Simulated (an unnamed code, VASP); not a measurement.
# AlRu in two plane-wave programs

Wanted: the spread between two codes on one cell, functional and k mesh. The cell is taken from a series of runs on this material, whose earlier steps may have relaxed, scaled, displaced or heated it; both programs get it as it stands.

Main program and level: unnamed code; plane waves, with VASP 6.6.1 beside it; LDA.

## Step 1: Set-up

It takes space group Cmmm (No. 65, orthorhombic). The conventional cell has a = 4.172 Å, b = 4.219 Å, c = 2.942 Å, α = 90.00°, β = 90.00°, γ = 90.00°. Al has 8 Ru at 2.55 to 2.57 Å nearest. Nearest to Ru lie 8 Al at 2.55 to 2.57 Å. Farther neighbours are not listed.

Coordinates:

```xyz
2
Lattice="2.9665 0.0166 0.0000 0.0166 2.9665 0.0000 0.0000 0.0000 2.9417" Properties=species:S:1:pos:R:3 pbc="T T T"
Al    0.0000    0.0000    0.0000
Ru    1.4916    1.4916    1.4709
```

## Step 2: VASP: zone-centre phonons, LDA

Second derivatives magnify differences that forces hide, and they need a tight electronic threshold.

Lines of VASP's logs that name or quote its potential files are left out.

File INCAR:

```
SYSTEM = AlRu
PREC = Accurate
ENCUT = 500
EDIFF = 1E-08
NELM = 120
ISMEAR = 1
SIGMA = 0.2
LREAL = .FALSE.
ALGO = Normal
GGA = PW92
NBANDS = 14
LASPH = .TRUE.
LORBIT = 11
LWAVE = .FALSE.
LCHARG = .FALSE.
ISIF = 2
IBRION = 8
GGA_COMPAT = .FALSE.
KPAR = 2
```

File POSCAR:

```
AlRu
1.0
    2.9665354288      0.0166393172      0.0000000000
    0.0166393172      2.9665354288      0.0000000000
    0.0000000000      0.0000000000      2.9417270377
Al Ru
1 1
Direct
    0.0000000000      0.0000000000      0.0000000000
    0.5000000000      0.5000000000      0.5000000000
```

File KPOINTS:

```
Automatic mesh
0
Gamma
16 16 16
0 0 0
```

PAW data sets: Al and Ru_pv (LDA family, release 64).

Command:

```bash
$ mpirun -np 2 vasp_std
```

Numbers of over 12 decimals in the logs are rounded to 6 here.

Log:

```text
[banner, memory and clock lines left out]
running    2 mpi-ranks, on    1 nodes
 distrk:  each k-point on    1 cores,    2 groups
 distr:  one band on    1 cores,    1 groups

 POSCAR found type information on POSCAR AlRu
 POSCAR found :  2 types and       2 ions
|                                                                             |
|               ----> ADVICE to this user running VASP <----                  |
|                                                                             |
|     You enforced a specific xc type in the INCAR file but a different       |
|     [... a line on the potential file left out ...]
|     I HOPE YOU KNOW WHAT YOU ARE DOING!                                     |
|                                                                             |

 LDA part: xc-table for (Slater(with rela. corr.)+PW92), standard interpolation
 POSCAR, INCAR and KPOINTS ok, starting setup
 FFT: planning ... GRIDC
 FFT: planning ... GRID_SOFT
 FFT: planning ... GRID
 WAVECAR not read
 entering main loop
       N       E                     dE             d eps       ncg     rms          rms(c)
DAV:   1     0.111166471217E+03    0.11117E+03   -0.92593E+03 19052   0.110E+03
DAV:   2    -0.149789638819E+02   -0.12615E+03   -0.12041E+03 20352   0.316E+02
DAV:   3    -0.168450833095E+02   -0.18661E+01   -0.18533E+01 22416   0.407E+01
DAV:   4    -0.168595650220E+02   -0.14482E-01   -0.14478E-01 23774   0.360E+00
DAV:   5    -0.168597975602E+02   -0.23254E-03   -0.23250E-03 23500   0.375E-01    0.132E+01
DAV:   6    -0.162626443952E+02    0.59715E+00   -0.25297E+00 19266   0.184E+01    0.246E+00
DAV:   7    -0.161907714432E+02    0.71873E-01   -0.20302E-01 19476   0.536E+00    0.228E+00
DAV:   8    -0.161706336878E+02    0.20138E-01   -0.21831E-02 22998   0.115E+00    0.203E-01
DAV:   9    -0.161704751550E+02    0.15853E-03   -0.74554E-04 23176   0.164E-01    0.132E-01
DAV:  10    -0.161704571667E+02    0.17988E-04   -0.38426E-05 22400   0.737E-02    0.144E-02
DAV:  11    -0.161704561268E+02    0.10398E-05   -0.40216E-06 23822   0.246E-02    0.644E-03
DAV:  12    -0.161704560541E+02    0.72696E-07   -0.84470E-08 22464   0.310E-03    0.339E-04
DAV:  13    -0.161704560534E+02    0.71168E-09   -0.25827E-09 17432   0.566E-04
   1 F= -.16170456E+02 E0= -.16170000E+02  d E =-.136947E-02
 Linear response reoptimize wavefunctions to high precision
DAV:   1    -0.161704560534E+02   -0.20236E-10   -0.28057E-10 17850   0.157E-04
 Linear response DOF=           4
 Linear response progress:
  Degree of freedom:   1/  4
       N       E                     dE             d eps       ncg     rms          rms(c)
RMM:   1    -0.673802919544E-02   -0.67380E-02    0.44455E-03 60375   0.115E+00
RMM:   2    -0.621893530612E-02    0.51909E-03   -0.41984E-04 48887   0.151E-01    0.634E-02
RMM:   3    -0.614968826599E-02    0.69247E-04   -0.18629E-04 48117   0.837E-02    0.297E-02
RMM:   4    -0.621489508961E-02   -0.65207E-04   -0.93714E-05 51326   0.557E-02    0.723E-03
RMM:   5    -0.621726967875E-02   -0.23746E-05   -0.27563E-06 49408   0.156E-02    0.195E-03
RMM:   6    -0.622102355856E-02   -0.37539E-05   -0.27829E-07 56233   0.433E-03    0.764E-04
RMM:   7    -0.621938784793E-02    0.16357E-05   -0.28146E-08 53376   0.126E-03    0.107E-04
RMM:   8    -0.621952068034E-02   -0.13283E-06   -0.35773E-09 56022   0.323E-04    0.811E-05
RMM:   9    -0.621960319261E-02   -0.82512E-07   -0.18764E-10 59906   0.899E-05    0.192E-05
RMM:  10    -0.621960832276E-02   -0.51301E-08   -0.47526E-10 58460   0.349E-05    0.342E-06
 first order change of Fermi-energy   0.15426E-03
 force on displaced ion       1 direction 1 :  -8.289   0.411   0.000
 Linear response progress:
  Degree of freedom:   2/  4
       N       E                     dE             d eps       ncg     rms          rms(c)
RMM:   1    -0.657017103222E-02   -0.65702E-02    0.36717E-03 33870   0.112E+00
RMM:   2    -0.606024879750E-02    0.50992E-03   -0.39399E-04 27329   0.146E-01    0.620E-02
RMM:   3    -0.599858834063E-02    0.61660E-04   -0.17131E-04 26969   0.803E-02    0.293E-02
RMM:   4    -0.606256493312E-02   -0.63977E-04   -0.88271E-05 28739   0.541E-02    0.705E-03
RMM:   5    -0.606527203508E-02   -0.27071E-05   -0.24916E-06 27663   0.149E-02    0.185E-03
RMM:   6    -0.606848958840E-02   -0.32176E-05   -0.22421E-07 31610   0.397E-03    0.714E-04
RMM:   7    -0.606704108352E-02    0.14485E-05   -0.21237E-08 29650   0.115E-03    0.102E-04
RMM:   8    -0.606715012272E-02   -0.10904E-06   -0.27965E-09 31276   0.299E-04    0.756E-05
RMM:   9    -0.606724138252E-02   -0.91260E-07   -0.70616E-12 33194   0.834E-05    0.168E-05
RMM:  10    -0.606724324541E-02   -0.18629E-08    0.52112E-10 32517   0.318E-05    0.293E-06
 first order change of Fermi-energy  -0.21824E-03
 force on displaced ion       1 direction 3 :  -0.000   0.000  -8.190
 Linear response progress:
  Degree of freedom:   3/  4
       N       E                     dE             d eps       ncg     rms          rms(c)
RMM:   1    -0.531667944143E+00   -0.53167E+00    0.41973E+00 34022   0.643E+01
RMM:   2    -0.641619858245E+00   -0.10995E+00   -0.12058E-01 48470   0.309E+00    0.158E-01
RMM:   3    -0.641857510648E+00   -0.23765E-03   -0.21280E-03 56754   0.361E-01    0.892E-02
RMM:   4    -0.641425112633E+00    0.43240E-03   -0.22031E-04 57455   0.137E-01    0.204E-02
RMM:   5    -0.641353125315E+00    0.71987E-04   -0.17477E-05 61484   0.348E-02    0.101E-02
RMM:   6    -0.641296968473E+00    0.56157E-04   -0.17551E-06 62126   0.104E-02    0.720E-04
RMM:   7    -0.641298758741E+00   -0.17903E-05   -0.16341E-07 65282   0.235E-03    0.371E-04
RMM:   8    -0.641301149553E+00   -0.23908E-05   -0.68426E-08 65477   0.829E-04    0.114E-04
RMM:   9    -0.641302426407E+00   -0.12769E-05   -0.29597E-07 66984   0.411E-04    0.395E-05
RMM:  10    -0.641303027739E+00   -0.60133E-06   -0.16093E-07 69752   0.241E-04    0.888E-06
RMM:  11    -0.641303054659E+00   -0.26920E-07   -0.10159E-07 71861   0.145E-04    0.473E-06
RMM:  12    -0.641303002681E+00    0.51978E-07   -0.64551E-08 73197   0.109E-04    0.135E-06
RMM:  13    -0.641302970665E+00    0.32016E-07   -0.39353E-08 75394   0.871E-05    0.853E-07
RMM:  14    -0.641302971385E+00   -0.71998E-09   -0.27362E-08 76059   0.754E-05    0.517E-07
 first order change of Fermi-energy  -0.44195E-03
 force on displaced ion       2 direction 1 :  -8.280   0.412   0.000
 Linear response progress:
  Degree of freedom:   4/  4
       N       E                     dE             d eps       ncg     rms          rms(c)
RMM:   1    -0.531005323283E+00   -0.53101E+00    0.41586E+00 19313   0.641E+01
RMM:   2    -0.639913721000E+00   -0.10891E+00   -0.11910E-01 27321   0.305E+00    0.156E-01
RMM:   3    -0.640113126783E+00   -0.19941E-03   -0.21218E-03 31769   0.357E-01    0.878E-02
RMM:   4    -0.639653726814E+00    0.45940E-03   -0.21462E-04 31965   0.135E-01    0.204E-02
RMM:   5    -0.639582113849E+00    0.71613E-04   -0.17001E-05 34029   0.341E-02    0.970E-03
RMM:   6    -0.639531600676E+00    0.50513E-04   -0.18239E-06 34715   0.101E-02    0.809E-04
RMM:   7    -0.639533036529E+00   -0.14359E-05   -0.33242E-07 35895   0.228E-03    0.398E-04
RMM:   8    -0.639535202585E+00   -0.21661E-05   -0.29190E-07 37007   0.836E-04    0.152E-04
RMM:   9    -0.639535983977E+00   -0.78139E-06    0.27857E-08 36511   0.435E-04    0.662E-05
RMM:  10    -0.639537176434E+00   -0.11925E-05    0.12208E-07 38106   0.263E-04    0.721E-06
RMM:  11    -0.639537112738E+00    0.63696E-07    0.96121E-08 41381   0.143E-04    0.365E-06
RMM:  12    -0.639537049524E+00    0.63213E-07    0.46501E-08 40178   0.107E-04    0.136E-06
RMM:  13    -0.639537018206E+00    0.31318E-07    0.26697E-08 40411   0.860E-05    0.888E-07
RMM:  14    -0.639537020558E+00   -0.23513E-08    0.61765E-09 40600   0.742E-05    0.559E-07
 first order change of Fermi-energy   0.21554E-02
 force on displaced ion       2 direction 3 :  -0.000   0.000  -8.188
 Linear response finished
```

Hardware: 2 MPI ranks of Intel Xeon 6975P-C (Granite Rapids), shared host.

From OUTCAR (step 2):

```text
ion  position               nearest neighbor table
   1  0.000  0.000  0.000-   2 2.55   2 2.55   2 2.55   2 2.55   2 2.57   2 2.57   2 2.57   2 2.57

  LATTYP: Found a base centered orthorhombic cell.
 ALAT       =     4.1717830886
 B/A-ratio  =     1.0112812903
 C/A-ratio  =     0.7051486080

 Subroutine GETGRP returns: Found  8 space group operations
 (whereof  8 operations were pure point group operations)

The static configuration has the point symmetry D_2h.

 Found    657 irreducible k-points:

   k-points           NKPTS =    657   k-points in BZ     NKDIM =    657   number of bands    NBANDS=     14

   dimension x,y,z NGX =    24 NGY =   24 NGZ =   24
   dimension x,y,z NGXF=    48 NGYF=   48 NGZF=   48

   ENCUT  =  500.0 eV  36.75 Ry    6.06 a.u.   5.41  5.41  5.36*2*pi/ulx,y,z

   NELECT =      17.0000    total number of electrons

 k-points in reciprocal lattice and weights: Automatic mesh
   0.00000000  0.00000000  0.00000000       0.000
   0.06250000  0.00000000  0.00000000       0.001
   0.12500000  0.00000000  0.00000000       0.001
   0.18750000  0.00000000  0.00000000       0.001
   0.25000000  0.00000000  0.00000000       0.001
   0.31250000  0.00000000  0.00000000       0.001
   0.37500000  0.00000000  0.00000000       0.001
   0.43750000  0.00000000  0.00000000       0.001
   0.50000000  0.00000000  0.00000000       0.000
[...]
-0.43750000  0.43750000  0.50000000       0.000
   0.50000000  0.50000000  0.50000000       0.000

 average (electrostatic) potential at core
       1 -66.3053       2 -67.9668

  Total       -0.1810858     -0.1810858      0.0688637     -0.2500432      0.0000000      0.0000000
  in kB      -11.2074624    -11.2074624      4.2619968    -15.4752581      0.0000000      0.0000000
  external PRESSURE =      -6.0509760 kB  Pullay stress =       0.0000000 kB

  energy-cutoff  :      500.00
  volume of cell :       25.89
      direct lattice vectors                 reciprocal lattice vectors
     2.966535429  0.016639317  0.000000000     0.337104169 -0.001890820  0.000000000
     0.016639317  2.966535429  0.000000000    -0.001890820  0.337104169  0.000000000
     0.000000000  0.000000000  2.941727038     0.000000000  0.000000000  0.339936366

 POSITION                                       TOTAL-FORCE (eV/Angst)
 -----------------------------------------------------------------------------------
      0.00000      0.00000      0.00000         0.000000      0.000000      0.000000
      1.49159      1.49159      1.47086        -0.000000      0.000000      0.000000
 -----------------------------------------------------------------------------------
    total drift:                                0.000000     -0.000000     -0.000000

 Eigenvectors and eigenvalues of the dynamical matrix
 ----------------------------------------------------

   1 f  =    9.990905 THz    62.774709 2PiTHz  333.260728 cm-1    41.319046 meV
             X         Y         Z           dx          dy          dz
      0.000000  0.000000  0.000000     0.628265   -0.628265    0.000000
      1.491587  1.491587  1.470864    -0.324474    0.324474    0.000000

   2 f  =    9.694612 THz    60.913041 2PiTHz  323.377434 cm-1    40.093674 meV
             X         Y         Z           dx          dy          dz
      0.000000  0.000000  0.000000     0.000000    0.000000    0.888438
      1.491587  1.491587  1.470864     0.000000    0.000000   -0.458997

   3 f  =    9.507221 THz    59.735634 2PiTHz  317.126773 cm-1    39.318691 meV
             X         Y         Z           dx          dy          dz
      0.000000  0.000000  0.000000    -0.628284   -0.628284    0.000000
      1.491587  1.491587  1.470864     0.324436    0.324436    0.000000

   4 f/i=    0.000320 THz     0.002013 2PiTHz    0.010687 cm-1     0.001325 meV
             X         Y         Z           dx          dy          dz
      0.000000  0.000000  0.000000     0.000000    0.000000   -0.458997
      1.491587  1.491587  1.470864     0.000000    0.000000   -0.888438

   5 f/i=    0.001702 THz     0.010697 2PiTHz    0.056788 cm-1     0.007041 meV
             X         Y         Z           dx          dy          dz
      0.000000  0.000000  0.000000     0.324474   -0.324474    0.000000
      1.491587  1.491587  1.470864     0.628265   -0.628265    0.000000

   6 f/i=    0.002184 THz     0.013724 2PiTHz    0.072857 cm-1     0.009033 meV
             X         Y         Z           dx          dy          dz
      0.000000  0.000000  0.000000     0.324436    0.324436    0.000000
      1.491587  1.491587  1.470864     0.628284    0.628284    0.000000

 ELASTIC MODULI CONTR FROM IONIC RELAXATION (kBar)
 Direction    XX          YY          ZZ          XY          YZ          ZX
 --------------------------------------------------------------------------------
 XX           0.0000      0.0000      0.0000      0.0000      0.0000      0.0000
 YY           0.0000      0.0000      0.0000      0.0000      0.0000      0.0000
 ZZ           0.0000      0.0000      0.0000      0.0000      0.0000      0.0000
 XY           0.0000      0.0000      0.0000      0.0000      0.0000      0.0000
 YZ           0.0000      0.0000      0.0000      0.0000      0.0000      0.0000
 ZX           0.0000      0.0000      0.0000      0.0000      0.0000      0.0000
 --------------------------------------------------------------------------------
```

This run has no spin polarisation. Its electron count is odd, so without a moment it is a metal by construction.

[end of part 1 of 2]

[Lines on the potential files, build, host, timing and source positions are cut from VASP's logs without a mark.]

[Logs are printed without paths, hosts, clocks, repeated set-up lines and the standing remarks that a program may print on its own settings, such as how far it seeks lower states.]

[Hosts, paths, dates, database ids (printed as entryN), source tags and the programs' standing remarks are cut or masked in the printed files.]

[VASP runs that did not converge can be left out without a line of their own.]
